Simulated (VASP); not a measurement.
# BaTiO3 (Pm-3m) in VASP: single point with PBE0

Aim: the single point of BaTiO3 with PBE0.

Program: VASP 6.6.1. These are calculated values, not measurements. Logs are shortened: lines on timing, memory, paths and dates and some standing lists are left out, and cuts for length are marked.

**1. The cell of the first run**

Symmetry: Pm-3m, No. 221, cubic system. The conventional cell has a = 4.006 Å, b = 4.006 Å, c = 4.006 Å, α = 90.00°, β = 90.00°, γ = 90.00°. Within 3.7 Å of Ba (site symmetry m-3m) lie 12 O at 2.83 Å and 8 Ti at 3.47 Å. Ti (site symmetry m-3m) has 6 O at 2.00 Å within 2.7 Å. O (site symmetry 4/mmm) has 2 Ti at 2.00 Å within 2.7 Å.

**2. Single point, PBE0**

File POSCAR:

```
BaTiO3
1.0
    4.0060000000      0.0000000000      0.0000000000
    0.0000000000      4.0060000000      0.0000000000
    0.0000000000      0.0000000000      4.0060000000
Ba Ti O
1 1 3
Direct
    0.5000000000      0.5000000000      0.5000000000
    0.0000000000      0.0000000000      0.0000000000
    0.5000000000      0.0000000000      0.0000000000
    0.0000000000      0.5000000000      0.0000000000
    0.0000000000      0.0000000000      0.5000000000
```

File INCAR.step1:

```
  ALGO = Normal
  EDIFF = 1E-5
  ENCUT = 520
  GGA = PE
  ISIF = 2
  ISMEAR = 0
  LASPH = True
  LREAL = False
  LUSENCCL = False
  LWAVE = True
  NBANDS = 28
  NELM = 60
  PREC = Accurate
  SIGMA = 0.01
```

File INCAR.step2:

```
  AEXX = 0.25
  ALGO = Normal
  EDIFF = 1E-6
  ENCUT = 520
  GGA = PE
  ISIF = 2
  ISMEAR = 0
  ISTART = 1
  LASPH = True
  LCHARG = True
  LELF = True
  LHFCALC = True
  LREAL = False
  LUSENCCL = False
  LVHAR = True
  LWAVE = False
  NBANDS = 28
  NELM = 60
  PREC = Accurate
  PRECFOCK = Fast
  SIGMA = 0.01
```

File KPOINTS:

```
k-points
0
Gamma
  4 4 4
```

Potentials or basis: VASP PAW PBE potentials, release 64 (Ba_sv, Ti_sv, O).

Run with:

```bash
$ cat potpaw_PBE.64/Ba_sv/POTCAR potpaw_PBE.64/Ti_sv/POTCAR potpaw_PBE.64/O/POTCAR > POTCAR
$ cp INCAR.step1 INCAR
$ mpirun -np 1 vasp_std > vasp.out
$ cp INCAR.step2 INCAR
$ mpirun -np 1 vasp_std > vasp.out
```

OUTCAR:

```text
AEXX = 0.25
   EDIFF = 1E-6
   ENCUT = 520
   GGA = PE
   ISIF = 2
   ISMEAR = 0
   ISTART = 1
   LASPH = True
   LHFCALC = True
   LREAL = False
   NELM = 60
   PREC = Accurate
   PRECFOCK = Fast

 ion  position               nearest neighbor table
   1  0.500  0.500  0.500-   3 2.83   4 2.83   5 2.83   3 2.83   4 2.83   3 2.83   5 2.83   3 2.83
                             4 2.83   5 2.83   4 2.83   5 2.83   2 3.47   2 3.47   2 3.47   2 3.47
   2  0.000  0.000  0.000-   3 2.00   4 2.00   5 2.00   5 2.00   4 2.00   3 2.00   1 3.47   1 3.47
                             1 3.47   1 3.47   1 3.47   1 3.47   1 3.47   1 3.47
   3  0.500  0.000  0.000-   2 2.00   2 2.00   1 2.83   1 2.83   1 2.83   1 2.83
   4  0.000  0.500  0.000-   2 2.00   2 2.00   1 2.83   1 2.83   1 2.83   1 2.83
   5  0.000  0.000  0.500-   2 2.00   2 2.00   1 2.83   1 2.83   1 2.83   1 2.83

  LATTYP: Found a simple cubic cell.
 ALAT       =     4.0060000000

  Lattice vectors:

 A1 = (   4.0060000000,   0.0000000000,   0.0000000000)
 A2 = (   0.0000000000,   4.0060000000,   0.0000000000)
 A3 = (   0.0000000000,   0.0000000000,   4.0060000000)

Analysis of symmetry for initial positions (statically):
=====================================================================
 Subroutine PRICEL returns:
 Original cell was already a primitive cell.

 Routine SETGRP: Setting up the symmetry group for a
 simple cubic supercell.

 Subroutine GETGRP returns: Found 48 space group operations
 (whereof 48 operations were pure point group operations)
 out of a pool of 48 trial point group operations.

The static configuration has the point symmetry O_h .

Analysis of symmetry for dynamics (positions and initial velocities):
=====================================================================
 Subroutine PRICEL returns:
 Original cell was already a primitive cell.

 Routine SETGRP: Setting up the symmetry group for a
 simple cubic supercell.

 Subroutine GETGRP returns: Found 48 space group operations
 (whereof 48 operations were pure point group operations)
 out of a pool of 48 trial point group operations.

The dynamic configuration has the point symmetry O_h .

 Subroutine INISYM returns: Found 48 space group operations
 (whereof 48 operations are pure point group operations),
 and found     1 'primitive' translations

----------------------------------------------------------------------------------------

[... 93 lines left out ...]
   PSTRESS=    0.0 pullay stress
   NELECT =      40.0000    total number of electrons
   NUPDOWN=      -1.0000    fix difference up-down
   EMIN   =  10.00;   EMAX   =-10.00  energy-range for DOS
   EFERMI =   0.00;   METHOD = LEGACY
   ISMEAR =     0;   SIGMA  =   0.01  broadening in eV -4-tet -1-fermi 0-gaus
   EFERMI_NEDOS =   21; number of points for ismear=-14 and -15
   IALGO  =     38    algorithm
   IMIX   =      1    mixing-type and parameters
     AMIX     =   0.40;   BMIX     =  1.00
     AMIX_MAG =   1.60;   BMIX_MAG =  1.00
  volume/ion in A,a.u.               =      12.86        86.77
  Fermi-wavevector in a.u.,A,eV,Ry     =   1.397603  2.641087 26.576187  1.953295
  Thomas-Fermi vector in A             =   2.520843
   LORBIT       =      0    0 simple, 1 ext, 2 COOP (PROOUT), +10 PAW based schemes
   GGA     = PE    functional components
   LHFCALC =     T    Hartree Fock is set to
   PRECFOCK=fast      Normal, Fast or Accurate (Low or Medium for compatibility)
   ENCUT4O =  -1.0   cutoff for four orbital integrals eV
   NKREDX  =     1    reduce k-point grid by
   NKREDY  =     1    reduce k-point grid by
   NKREDZ  =     1    reduce k-point grid by
   AEXX    =    0.2500 exact exchange contribution
   HFSCREEN=    0.0000 screening length (either q_TF or 0.3 A-1)
   HFSCREENC=   0.0000 screening length for correlation (either q_TF or 0.3 A-1)
   ENCUTFOCK=  -1.0 apply spherical cutoff to Coloumb kernel
   IVDW    =     0    specifies the selected vdW correction
   LEPSILON=     F    determine dielectric tensor
   LRPA    =     F    only Hartree local field effects (RPA)
 non-spin polarized calculation
 Gauss-broadening in eV      SIGMA  =   0.01
  energy-cutoff  :      520.00
  volume of cell :       64.29
 maximum number of plane-waves:      1750
 NGX is ok and might be reduce to    30
  NGX = 16; NGY = 16; NGZ = 16

 number of electron      39.9999976 magnetization

 Free energy of the ion-electron system (eV)
  ---------------------------------------------------
  ext. energy  EPLUGINS =         0.00000000
  ---------------------------------------------------
  free energy    TOTEN  =       -51.14764919 eV

  energy without entropy =      -51.14764919  energy(sigma->0) =      -51.14764919

 E-fermi :   2.5092     XC(G=0):  -8.8526

 val. band max:        2.3829510864   @ k =   0.5000   0.5000   0.5000
 cond. band min:       6.2631847709   @ k =   0.0000   0.0000   0.0000
 fundamental gap:      3.8802336845
 Fermi energy:         2.5091795189

 k-point     1 :       0.0000    0.0000    0.0000
  band No.  band energies     occupation
      1     -58.7621      2.00000
      2     -33.2908      2.00000
      3     -33.2908      2.00000
      4     -33.2908      2.00000
      5     -23.7660      2.00000
      6     -16.1417      2.00000
[... 299 lines left out ...]
     27      12.6209      0.00000
     28      12.6209      0.00000

------------------------ aborting loop because EDIFF is reached ----------------------------------------

  FORCE on cell =-STRESS in cart. coord.  units (eV):
  Direction    XX          YY          ZZ          XY          YZ          ZX
  --------------------------------------------------------------------------------------
  -------------------------------------------------------------------------------------
  Total       -0.9502977     -0.9502977     -0.9502977     -0.0000000      0.0000000      0.0000000
  in kB      -23.6830380    -23.6830380    -23.6830380     -0.0000000      0.0000000      0.0000000
  external PRESSURE =     -23.6830380 kB  Pullay stress =       0.0000000 kB

 VOLUME and BASIS-vectors are now :
 -----------------------------------------------------------------------------
  energy-cutoff  :      520.00
  volume of cell :       64.29
      direct lattice vectors                 reciprocal lattice vectors
     4.006000000  0.000000000  0.000000000     0.249625562  0.000000000  0.000000000
     0.000000000  4.006000000  0.000000000     0.000000000  0.249625562  0.000000000
     0.000000000  0.000000000  4.006000000     0.000000000  0.000000000  0.249625562

 POSITION                                       TOTAL-FORCE (eV/Angst)
 -----------------------------------------------------------------------------------
      2.00300      2.00300      2.00300         0.000000      0.000000      0.000000
      0.00000      0.00000      0.00000         0.000000      0.000000      0.000000
      2.00300      0.00000      0.00000         0.000000      0.000000      0.000000
      0.00000      2.00300      0.00000         0.000000      0.000000      0.000000
      0.00000      0.00000      2.00300         0.000000      0.000000      0.000000
 -----------------------------------------------------------------------------------
    total drift:                               -0.000002     -0.000002     -0.000000

  FREE ENERGIE OF THE ION-ELECTRON SYSTEM (eV)
  ---------------------------------------------------
  free  energy   TOTEN  =       -51.1476491890 eV

  energy  without entropy=      -51.1476491890  energy(sigma->0) =      -51.14764919
```

OUTCAR.step1:

```text
EDIFF = 1E-5
   ENCUT = 520
   GGA = PE
   ISIF = 2
[... 529 lines left out ...]
      0.00000      0.00000      0.00000         0.000000      0.000000      0.000000
      2.00300      0.00000      0.00000         0.000000      0.000000      0.000000
      0.00000      2.00300      0.00000         0.000000      0.000000      0.000000
      0.00000      0.00000      2.00300         0.000000      0.000000      0.000000
 -----------------------------------------------------------------------------------
    total drift:                                0.000000     -0.000000      0.000000

  FREE ENERGIE OF THE ION-ELECTRON SYSTEM (eV)
  ---------------------------------------------------
  free  energy   TOTEN  =       -39.9536012293 eV

  energy  without entropy=      -39.9536012293  energy(sigma->0) =      -39.95360123
```

OSZICAR.step1:

```text
N       E                     dE             d eps       ncg     rms          rms(c)
DAV:   1     0.416191559535E+03    0.41619E+03   -0.20338E+04   560   0.151E+03
DAV:   2    -0.107358345816E+02   -0.42693E+03   -0.40785E+03   656   0.418E+02
DAV:   3    -0.490702767293E+02   -0.38334E+02   -0.38035E+02   668   0.130E+02
DAV:   4    -0.509563128121E+02   -0.18860E+01   -0.18831E+01   840   0.253E+01
DAV:   5    -0.509935108303E+02   -0.37198E-01   -0.37188E-01   724   0.335E+00    0.228E+01
DAV:   6    -0.402026980925E+02    0.10791E+02   -0.58867E+01   748   0.654E+01    0.978E+00
DAV:   7    -0.400814374762E+02    0.12126E+00   -0.92032E+00   728   0.216E+01    0.634E+00
DAV:   8    -0.399368442700E+02    0.14459E+00   -0.90030E-01   664   0.820E+00    0.279E+00
DAV:   9    -0.399784349920E+02   -0.41591E-01   -0.21805E-01   740   0.329E+00    0.144E+00
DAV:  10    -0.399540949490E+02    0.24340E-01   -0.12285E-01   596   0.367E+00    0.216E-01
DAV:  11    -0.399536402739E+02    0.45468E-03   -0.60425E-03   732   0.612E-01    0.878E-02
DAV:  12    -0.399538022661E+02   -0.16199E-03   -0.11273E-03   840   0.253E-01    0.128E-01
DAV:  13    -0.399536103362E+02    0.19193E-03   -0.10067E-03   708   0.313E-01    0.276E-02
DAV:  14    -0.399536002266E+02    0.10110E-04   -0.61799E-05   644   0.736E-02    0.405E-03
DAV:  15    -0.399536012293E+02   -0.10027E-05   -0.62439E-06   380   0.218E-02
   1 F= -.39953601E+02 E0= -.39953601E+02  d E =-.287127E-73
```

It took 23 min on 1 × NVIDIA H100 80GB with 1 thread of AMD EPYC 7R13 (Zen 3), shared host; peak memory 1.2 GiB.

Results:

- Free energy: -51.1476 eV
- Pressure: -2.4 GPa
- Band gap on the k mesh: 3.88 eV (least direct gap 3.99 eV)

Caveat: the PAW data sets were made with another functional, which shifts forces and pressure a little; spin-orbit coupling is left out, which moves the levels of the heavy elements.
